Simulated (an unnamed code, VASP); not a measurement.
**InSe: VASP beside the unnamed code**

Aim: how closely do two programs agree when they are given the same cell, functional and k mesh? Of the first pair: The structure shown is the start of the unnamed-code relaxation below; VASP solves that cell, so the two are compared at the walk's first step.

Main program and level: unnamed code; plane waves, with VASP 6.6.1 beside it; LDA.

### 1. The starting structure

The structure is trigonal, space group R3m (No. 160). Conventional cell: a = 3.764 Å, b = 3.764 Å, c = 23.103 Å, α = 90.00°, β = 90.00°, γ = 120.00°. In has 3 Se at 2.48 Å and 1 In at 2.60 Å nearest. Nearest to In lie 3 Se at 2.48 Å and 1 In at 2.60 Å. Nearest to Se lie 3 In at 2.48 Å. Se has 3 In at 2.48 Å nearest. Farther neighbours and most contacts between anions are not listed.

### 2. The unnamed code: relaxation, LDA

The unnamed code runs on its default PAW (the set named soft_2) files.

The two programs are compared at the cell with which this relaxation starts, whose forces are those of its first step.

input.yaml reads:

```yaml
crystal:
  lattice:
    - [1.8818982764, 1.0865146286, 7.7011178876]
    - [-1.8818982764, 1.0865146286, 7.7011178876]
    - [0.0, -2.1730288008, 7.701117952]
  atoms:
    - { symbol: In, position: [1.0005292753, 0.0005292753, 0.0005292753] }
    - { symbol: In, position: [0.8881011575, 0.8881011575, 0.8881011575] }
    - { symbol: Se, position: [0.3858522647, 0.3858522647, 0.3858522647] }
    - { symbol: Se, position: [0.1695173024, 0.1695173024, 0.1695173024] }
kpoints:
  mp_grid: { grid: [12, 12, 12] }
hamiltonian:
  xc: lda
scf:
  occupations: { method: gaussian, width: 0.02 }
output:
  forces: true
  stress: true
  eigenvalues: true
relax:
  adjacent_minimum: "off"
  f_tol: 0.001
  max_steps: 60
  cell: { stress_tol: 0.02, fix: [volume] }
```

Launch:

```bash
$ dft run input.yaml --threads 4 --pin off --max-ram 8192MiB --backend cpu --events-out ev --progress --plain --runs-dir out
```

Numbers of over 12 decimals in the logs are rounded to 6 here.

The program printed:

```text
basis.fft_grid_basis auto: the FFT boxes are laid along the combinations [[1, 0, -1], [0, 1, -1], [0, 0, 1]] of the cell's own vectors, 3.764, 3.764 and 8.002 Å long. The dense box has 27×27×54 points. Along the cell's own vectors, as sized, it would have 54×54×54, 4.00 times as many. Of the 6 symmetry operations that the crystal satisfies within crystal.symmetry.tolerance (time reversal apart; of a slab, those that  [...]
Engine: dft, aarch64-unknown-linux-gnu
Pseudopotentials: kind: paw
Pseudopotential: In, paw, valence charge 13, recommended cutoff 420 eV (normal), In.paw
Pseudopotential: Se, paw, valence charge 16, recommended cutoff 420 eV (normal), Se.paw
Functional definition: SPW92
  exchange = slater_x
  correlation = pw_c
Crystal: 4 atoms, lattice volume = 94.479 Å³
Basis set: ecut = 420 eV, 1831 PW (Γ), FFT grids on a1−a3, a2−a3, a3
Bands: 35, of which v1, the nominal top of the filled ones, is band 29 counted from 1 (28 counted from 0)
Symmetry: 6 space group operations
Space group: R3m (ITA 160), of the structure as read, at distance tolerance 4.6e-5 Å
k-points: 189 of 1728 (time reversal used)
Non-local potential: In, projectors of the file, l = 0: 2, l = 1: 2, l = 2: 2, l = 3: 2
Non-local potential: Se, projectors of the file, l = 0: 2, l = 1: 2, l = 2: 3, l = 3: 1
PAW form: soft (Blöchl's): semilocal exchange-correlation on the pseudo side does not see the compensation charge
PAW frozen core: In, regenerated for the run's functional, and the local potential with it (the file was generated under x = pbe(κ = 0.804, μ = 0.219515), c = pbe(β = 0.066725))
PAW frozen core: Se, regenerated for the run's functional, and the local potential with it (the file was generated under x = pbe(κ = 0.804, μ = 0.219515), c = pbe(β = 0.066725))
PAW one-centre angular grid: In, 590 points (default); XC on 64 Gauss nodes
PAW one-centre angular grid: Se, 590 points (default); XC on 64 Gauss nodes
Initial density: superposition of atomic densities (neutral atoms: chi_scale 0, normalization atom), corrected by the library's trained network
Initial wavefunctions: pseudopotential atomic-orbital guess
Functional: x = slater, c = lda
SCF iter   1: F=—  HF=-21682.171198 eV  |F-HF|=—  |Δ(HF+E_count)|=         —  Δρ=7.61e-3  dr2=7.31e-2  ethr=1.77e-3  ⟨swp⟩=7.0  Hψ=29535  notcnv=0
preconditioner: auto → Resta (q_TF=auto, 2.515 Å⁻¹)  ε∞=3.6  [insulator: Δε(μ)=0.662 eV  Ē_g=14.666 eV  σ=0.020 eV  W_gap=1.00  n_scr=30 (ndim 8)  ℏωp=23.5 eV  f_vac=0.027  D(μ)=0.00/eV (n_scr^D=0)  ε∞_Penn≈3.6]
SCF iter   2: F=—  HF=-21682.152987 eV  |F-HF|=—  |Δ(HF+E_count)|=   1.82e-2  Δρ=3.15e-3  dr2=5.65e-3  ethr=1.26e-4  ⟨swp⟩=3.0  Hψ=10297  notcnv=0  defer=227
SCF iter   3: F=—  HF=-21682.151621 eV  |F-HF|=—  |Δ(HF+E_count)|=   1.37e-3  Δρ=9.72e-4  dr2=6.06e-4  ethr=9.74e-6  ⟨swp⟩=2.0  Hψ=10851  notcnv=0  defer=227
SCF iter   4: F=—  HF=-21682.151523 eV  |F-HF|=—  |Δ(HF+E_count)|=   9.74e-5  Δρ=2.53e-4  dr2=4.79e-5  ethr=1.04e-6  ⟨swp⟩=2.4  Hψ=9374  notcnv=0  defer=227
SCF iter   5: F=—  HF=-21682.151517 eV  |F-HF|=—  |Δ(HF+E_count)|=   6.06e-6  Δρ=4.86e-5  dr2=2.44e-6  ethr=8.26e-8  ⟨swp⟩=2.0  Hψ=11869  notcnv=0  defer=227
SCF iter   6: F=—  HF=-21682.151517 eV  |F-HF|=—  |Δ(HF+E_count)|=   7.48e-8  Δρ=1.78e-5  dr2=3.20e-7  ethr=4.21e-9  ⟨swp⟩=2.0  Hψ=11869  notcnv=0  defer=227
SCF iter   7: F=-21682.151517 eV  HF=-21682.151517 eV  |F-HF|=2.49e-9  |Δ(HF+E_count)|=   1.84e-8  Δρ=4.51e-6  dr2=2.60e-8  ethr=1.72e-10  ⟨swp⟩=9.0  Hψ=28944  notcnv=0
SCF 1 converged in 7 iterations: F = -21682.151517 eV  dr2 = 2.60e-8
  greatest PAW one-centre occupation: 1.000 electrons in one spin orbital (limit 2), on the Se atom at site 3 (counted from 0), in its partial waves of l = 2
relax step   1: F+E_penalty+E_count = -21682.15151732 eV  Δ(F+E_penalty+E_count) = +0.000e0 eV  max|allowed force component| = 1.513e0 eV/Å  Δτ_max = 0.0000 Å  P = +13.464 GPa  Ω = 94.479 Å³  fix = [volume]  reactions: volume +13.464 GPa  (7 SCF iters, dr2 threshold 1.00e-7 eV, accepted)
[...]
relax step   3: F+E_penalty+E_count = -21682.38015734 eV  Δ(F+E_penalty+E_count) = -9.056e-3 eV  max|allowed force component| = 2.836e-2 eV/Å  Δτ_max = 0.0302 Å  P = +8.767 GPa  Ω = 94.479 Å³  fix = [volume]  reactions: volume +8.767 GPa  (6 SCF iters, dr2 threshold 4.00e-7 eV, accepted)
[...]
relax step   4: F+E_penalty+E_count = -21682.38022979 eV  Δ(F+E_penalty+E_count) = -7.244e-5 eV  max|allowed force component| = 5.793e-3 eV/Å  Δτ_max = 0.0033 Å  P = +8.737 GPa  Ω = 94.479 Å³  fix = [volume]  reactions: volume +8.737 GPa  (5 SCF iters, dr2 threshold 5.03e-8 eV, accepted)
[...]
relax step   5: F+E_penalty+E_count = -21682.38023877 eV  Δ(F+E_penalty+E_count) = -8.988e-6 eV  max|allowed force component| = 9.499e-4 eV/Å  Δτ_max = 0.0008 Å  P = +8.734 GPa  Ω = 94.479 Å³  energy of the carried Pulay correction = -4.117e-18 eV  fix = [volume]  reactions: volume +8.734 GPa  (5 SCF iters, dr2 threshold 2.10e-9 eV, accepted)
[...]
relax step   6: F+E_penalty+E_count = -21682.38024189 eV  Δ(F+E_penalty+E_count) = -3.117e-6 eV  max|allowed force component| = 9.319e-4 eV/Å  Δτ_max = 0.0000 Å  P = +8.731 GPa  Ω = 94.479 Å³  fix = [volume]  reactions: volume +8.731 GPa  stress off target by 1.92e-3 GPa on what of the cell is left free  SCF on the basis re-selected at this cell (its energy is not comparable with the rows above)  (5 SCF iters)
basis re-selected at this cell: Δ(F+E_penalty+E_count) = -3.117e-6 eV, ΔP = -0.003 GPa vs the last step (what re-selecting the basis moved, of the pressure what is left beyond the Pulay correction that the steps carried, after the strain that the cell walked since its last selection, with what the two solves' SCF thresholds leave and, on support functions, any second-order correction that the steps lacked; it is no m [...]
SCF converged after 5 iterations
Free energy (F): -21682.380242 eV
Harris-Foulkes:  -21682.380242 eV  (|F-HF|=1.09e-11)
Internal energy: -21682.380242 eV  (E = F + TS)
E sigma→0 (E₀):  -21682.380242 eV
Fermi energy:    10.397437 eV
--- Per-component energies (eV) ---
  E_band       = -777.579840
  E_kinetic    = 734.361745
  E_local      = -7215.786581  (includes V_loc(G=0)·N_el)
  E_nonlocal   = -437.976956
  E_hartree    = 3362.770114
  E_xc         = -638.462062
  E_vxc        = -404.549936  (∫ρ·V_xc dr)
  E_paw        = -11684.567695  (= ΣΔE_a)
  E_vpaw       = -179.167143  (= ΣTr[D̂ρ^β])
  E_aug_tail   = -0.001164  (compensation charges beyond the density's cutoff)
  E_ewald      = -5807.721442
  E_core_change = 5.003797  (= ΣΔE_core)
  E_smearing   = -0.000000  (= −TS)
  E_closure    = 0.000000  (closes the sum)
  Σ components = -21682.380242   (vs F -21682.380242, Δ=0.00e0)
--- Forces (eV/Å), atoms counted from 1 ---
  atom   1  In     0.00000000    -0.00000000    -0.00093194
  atom   2  In    -0.00000000    -0.00000000    -0.00063151
  atom   3  Se    -0.00000000     0.00000000     0.00081316
  atom   4  Se     0.00000000     0.00000000     0.00074997
  max |Σ_I F_I| component: 3.27e-7 eV/Å
--- Stress (GPa, compression-positive) ---
        8.732285       0.000000       0.000000
        0.000000       8.732285      -0.000000
        0.000000      -0.000000       8.729408
  P = ⅓ Tr σ = 8.7313 GPa (87.313 kbar)
--- Band table (eV; the first three rows and the last of 189) ---
  k-point 0: bands = [... 25 lower, 8.4754, 8.4754, 9.0258, 9.0258, 12.5467, 12.8815, 14.5545, 14.6829, ... 2 higher]
  k-point 1: bands = [... 25 lower, 8.3403, 8.3476, 8.7671, 8.9542, 12.8344, 13.0822, 14.1663, 14.6911, ... 2 higher]
  k-point 2: bands = [... 25 lower, 8.0238, 8.0270, 8.7380, 8.7877, 12.6750, 12.9435, 14.1570, 14.4558, ... 2 higher]
  k-point 188: bands = [... 25 lower, 8.4010, 9.1249, 9.1249, 9.9671, 10.7958, 12.8430, 14.4399, 14.4399, ... 2 higher]
--- Relaxed structure (5 steps of the walk, 5 accepted, 1 SCFs on fresh bases) ---
  F+E_penalty+E_count = -21682.38024189 eV   max|allowed force component| = 9.319e-4 eV/Å   (the final SCF, on the basis selected at the relaxed cell)
  cell:  # Å, volume = 94.4793 Å³
    - [1.889235, 1.090750, 7.641423]
    - [-1.889235, 1.090750, 7.641423]
    - [7.944444031133403e-19, -2.181500, 7.641423]
  atoms:
    - { symbol: In, position: [1.001715, 0.00171541, 0.00171541] }
    - { symbol: In, position: [0.886685, 0.886685, 0.886685] }
    - { symbol: Se, position: [0.393096, 0.393096, 0.393096] }
    - { symbol: Se, position: [0.162503, 0.162503, 0.162503] }
```

Wall time 95 s (4 threads of Arm Neoverse V1, shared host); peak memory 0.75 GiB.

Reading the cycles: dr2 is the Hartree energy of the density residual (eV), the measure of convergence; HF is the Harris–Foulkes estimate of the energy, which meets the free energy F at convergence.

### 3. VASP: single point, LDA, start cell, pair 1

The same cell, functional (in two slightly different forms), mesh and smearing now go to VASP, with its own data sets.

Lines of VASP's logs that name or quote its potential files are left out.

INCAR reads:

```
SYSTEM = InSe
PREC = Accurate
ENCUT = 400
EDIFF = 1E-06
NELM = 120
ISMEAR = 0
SIGMA = 0.02
LREAL = .FALSE.
ALGO = Normal
GGA = CA
NBANDS = 25
LORBIT = 11
LWAVE = .FALSE.
LCHARG = .FALSE.
ISIF = 2
LASPH = .TRUE.
GGA_COMPAT = .FALSE.
EFERMI = MIDGAP
KPAR = 2
```

POSCAR reads:

```
InSe
1.0
    1.8818980000      1.0865150000      7.7011180000
   -1.8818980000      1.0865150000      7.7011180000
    0.0000000000     -2.1730290000      7.7011180000
In Se
2 2
Direct
    0.0005292737      0.0005292737      0.0005292740
    0.8881010027      0.8881010027      0.8881014114
    0.3858521855      0.3858521855      0.3858523630
    0.1695172657      0.1695172657      0.1695173437
```

KPOINTS reads:

```
Automatic mesh
0
Gamma
12 12 12
0 0 0
```

Potentials, in the order of the species: In_d and Se (LDA family, release 64).

Launch:

```bash
$ mpirun -np 2 vasp_std
```

The program printed:

```text
[banner, memory and clock lines left out]
running    2 mpi-ranks, on    1 nodes
 distrk:  each k-point on    1 cores,    2 groups
 distr:  one band on    1 cores,    1 groups

 POSCAR found type information on POSCAR InSe
 POSCAR found :  2 types and       4 ions
 LDA part: xc-table for (Slater(with rela. corr.)+CA(PZ))
 , standard interpolation
 POSCAR, INCAR and KPOINTS ok, starting setup
 FFT: planning ... GRIDC
 FFT: planning ... GRID_SOFT
 FFT: planning ... GRID
 WAVECAR not read
 entering main loop
       N       E                     dE             d eps       ncg     rms          rms(c)
DAV:   1     0.316839890194E+03    0.31684E+03   -0.15361E+04  9450   0.151E+03
DAV:   2     0.174779467285E+02   -0.29936E+03   -0.29289E+03  9775   0.380E+02
DAV:   3    -0.153369106983E+02   -0.32815E+02   -0.32181E+02 12101   0.143E+02
DAV:   4    -0.165329024744E+02   -0.11960E+01   -0.11940E+01 11129   0.291E+01
DAV:   5    -0.165881848671E+02   -0.55282E-01   -0.55277E-01 15150   0.562E+00    0.952E+00
DAV:   6    -0.161232106423E+02    0.46497E+00   -0.79130E-01 12932   0.156E+01    0.557E+00
DAV:   7    -0.160491001726E+02    0.74110E-01   -0.45248E-01 14112   0.606E+00    0.103E+00
DAV:   8    -0.160447833813E+02    0.43168E-02   -0.49748E-02 14471   0.282E+00    0.861E-01
DAV:   9    -0.160440574651E+02    0.72592E-03   -0.44551E-03 10427   0.359E-01    0.351E-01
DAV:  10    -0.160439099840E+02    0.14748E-03   -0.49432E-04 14970   0.291E-01    0.126E-01
DAV:  11    -0.160439138583E+02   -0.38744E-05   -0.15837E-04 13912   0.116E-01    0.229E-02
DAV:  12    -0.160439075570E+02    0.63013E-05   -0.28037E-05 11687   0.409E-02    0.144E-02
DAV:  13    -0.160439079352E+02   -0.37823E-06   -0.30674E-06  9355   0.118E-02
   1 F= -.16043908E+02 E0= -.16043908E+02  d E =-.117971-140
```

[end of part 1 of 2]

[Lines on the potential files, build, host, timing and source positions are cut from VASP's logs without a mark.]

[Logs are printed without paths, hosts, clocks, repeated set-up lines and the standing remarks that a program may print on its own settings, such as how far it seeks lower states.]

[Hosts, paths, dates, database ids (printed as entryN), source tags and the programs' standing remarks are cut or masked in the printed files.]

[VASP runs that did not converge can be left out without a line of their own.]
